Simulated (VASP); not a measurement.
# InP: convergence, band structure

InP, F-43m (no. 216), 2 atoms in the cell. PBE; PAW potentials In_d, P (PBE set). VASP 6.6.1.

Wanted: band energies at the path's corners within 0.006 eV; smallest gap over path and mesh within 0.003 eV.

What the run is for: bands; Accuracy asked: tight; Route: KPOINTS_OPT.

Band energies at the path's corners: counted from the valence top.

POSCAR:
```
InP
1.0
    0.0000000000      2.9305000000      2.9305000000
    2.9305000000      0.0000000000      2.9305000000
    2.9305000000      2.9305000000      0.0000000000
In P
1 1
Direct
    0.0000000000      0.0000000000      0.0000000000
    0.7500000000      0.7500000000      0.7500000000
```

The series start from Plane-wave cutoff (eV): 290; k-point mesh: 5 × 5 × 5; k points a path segment: 12; Electronic threshold (eV): 1e-6; Precision mode (PREC): Accurate; Bands in all (NBANDS): 21; Aspherical gradient terms in the spheres (LASPH): yes. Each series keeps the choices made before it, and each single choice may use up half of a tolerance.

## Plane-wave cutoff (eV)

| Plane-wave cutoff (eV) | Band energies at the path's corners, largest deviation (eV) | Smallest gap over path and mesh (eV) | Time (s) |
|---|---|---|---|
| 200 | 0.0317 | 0.6941 | 12 |
| 260 | 0.0083 | 0.7026 | 13 |
| 290 | 0.0037 | 0.7030 | 14 |
| 330 | 0.0016 | 0.7047 | 27 |
| 410 | 0.0002 | 0.7068 | 28 |
| 510 (reference) | 0.0000 | 0.7063 | 29 |

Chosen: 410, the loosest value from which every tighter one stays within half of the tolerance.

## k-point mesh

| k-point mesh | Band energies at the path's corners, largest deviation (eV) | Smallest gap over path and mesh (eV) | Time (s) |
|---|---|---|---|
| 2 × 2 × 2 | 0.2644 | 0.6090 | 26 |
| 3 × 3 × 3 | 0.0866 | 0.6769 | 26 |
| 4 × 4 × 4 | 0.0316 | 0.6985 | 28 |
| 5 × 5 × 5 | 0.0119 | 0.7068 | 28 |
| 7 × 7 × 7 | 0.0013 | 0.7109 | 32 |
| 8 × 8 × 8 (reference) | 0.0000 | 0.7115 | 36 |

Chosen: 7 × 7 × 7.

## Electronic threshold (eV)

| Electronic threshold (eV) | Band energies at the path's corners, largest deviation (eV) | Smallest gap over path and mesh (eV) | Time (s) |
|---|---|---|---|
| 0.001 | 0.0059 | 0.7045 | 14 |
| 0.0001 | 0.0004 | 0.7107 | 16 |
| 1e-5 | 0.0002 | 0.7108 | 18 |
| 1e-6 | 0.0001 | 0.7109 | 18 |
| 1e-7 (reference) | 0.0000 | 0.7114 | 20 |

Chosen: 0.0001.

## Precision mode (PREC)

| Precision mode (PREC) | Band energies at the path's corners, largest deviation (eV) | Smallest gap over path and mesh (eV) | Time (s) |
|---|---|---|---|
| SingleN | 0.0006 | 0.7110 | 8.5 |
| Normal | 0.0001 | 0.7107 | 9.0 |
| Accurate (reference) | 0.0000 | 0.7107 | 16 |

Chosen: SingleN.

## Bands in all (NBANDS)

| Bands in all (NBANDS) | Band energies at the path's corners, largest deviation (eV) | Smallest gap over path and mesh (eV) | Time (s) |
|---|---|---|---|
| 11 | 0.0009 | 0.7065 | 4.8 |
| 12 | 0.0013 | 0.7068 | 5.3 |
| 13 | 0.0009 | 0.7071 | 5.5 |
| 15 | 0.0005 | 0.7111 | 6.8 |
| 21 | 0.0002 | 0.7110 | 8.5 |
| 31 (reference) | 0.0000 | 0.7108 | 13 |

Chosen: 15.

## Aspherical gradient terms in the spheres (LASPH)

| Aspherical gradient terms in the spheres (LASPH) | Band energies at the path's corners, largest deviation (eV) | Smallest gap over path and mesh (eV) | Time (s) |
|---|---|---|---|
| no | 0.0011 | 0.7105 | 6.0 |
| yes (reference) | 0.0000 | 0.7111 | 6.8 |

Chosen: no.

Also changed on the way: k points a path segment: 5.

## All choices together

| Input | Band energies at the path's corners, largest deviation (eV) | Smallest gap over path and mesh (eV) | Time (s) |
|---|---|---|---|
| the program's defaults (naive) | 0.0278 | 0.6912 | 5.1 |
| chosen settings | 0.0020 | 0.7105 | 6.0 |
| reference settings throughout | 0.0000 | 0.7121 | 123 |

The tolerance is met.

## The input

INCAR:
```
SYSTEM = InP
GGA      = PE             ! functional
ISMEAR   = 0              ! smearing method
SIGMA    = 0.03           ! smearing width, eV
LWAVE    = .FALSE.        ! write WAVECAR
LCHARG   = .FALSE.        ! write CHGCAR
NBANDS   = 15             ! bands
PREC     = SingleN        ! precision mode
LASPH    = .FALSE.        ! aspherical terms in the spheres
LREAL    = .FALSE.        ! projectors in reciprocal space
ALGO     = Normal         ! electronic algorithm
EDIFF    = 1E-4           ! SCF threshold, eV
NELM     = 120            ! most SCF steps
GGA_COMPAT= .FALSE.      
ENCUT    = 410            ! plane-wave cutoff, eV
EFERMI   = MIDGAP        
```

KPOINTS:
```
Automatic mesh
0
Gamma
  7 7 7
  0 0 0
```

KPOINTS_OPT:
```
path GXWKGLUWLK,UX
5
line-mode
reciprocal
 0.0000000000  0.0000000000  0.0000000000  G
 0.5000000000  0.0000000000  0.5000000000  X

 0.5000000000  0.0000000000  0.5000000000  X
 0.5000000000  0.2500000000  0.7500000000  W

 0.5000000000  0.2500000000  0.7500000000  W
 0.3750000000  0.3750000000  0.7500000000  K

 0.3750000000  0.3750000000  0.7500000000  K
 0.0000000000  0.0000000000  0.0000000000  G

 0.0000000000  0.0000000000  0.0000000000  G
 0.5000000000  0.5000000000  0.5000000000  L

 0.5000000000  0.5000000000  0.5000000000  L
 0.6250000000  0.2500000000  0.6250000000  U

 0.6250000000  0.2500000000  0.6250000000  U
 0.5000000000  0.2500000000  0.7500000000  W

 0.5000000000  0.2500000000  0.7500000000  W
 0.5000000000  0.5000000000  0.5000000000  L

 0.5000000000  0.5000000000  0.5000000000  L
 0.3750000000  0.3750000000  0.7500000000  K

 0.6250000000  0.2500000000  0.6250000000  U
 0.5000000000  0.0000000000  0.5000000000  X
```

Commands:
```
cat potpaw_PBE.64/In_d/POTCAR potpaw_PBE.64/P/POTCAR > POTCAR
mpirun -np 1 vasp_std > vasp.out
```

Limits: PBE gaps are mostly well below measured ones.

The chosen input took VASP 6.6.1 6.0 s on 1 core (Intel Xeon Platinum 8488C (Sapphire Rapids)), a shared host.

## An input that fails: fixed density asked without a density file (and a path of k points in place of the mesh)

VASP's message: ERROR: charge density could not be read from file CHGCAR for ICHARG>10.

Changes against the starting input:
```
- NELM = 120
+ NELM = 63
+ ICHARG = 11
```
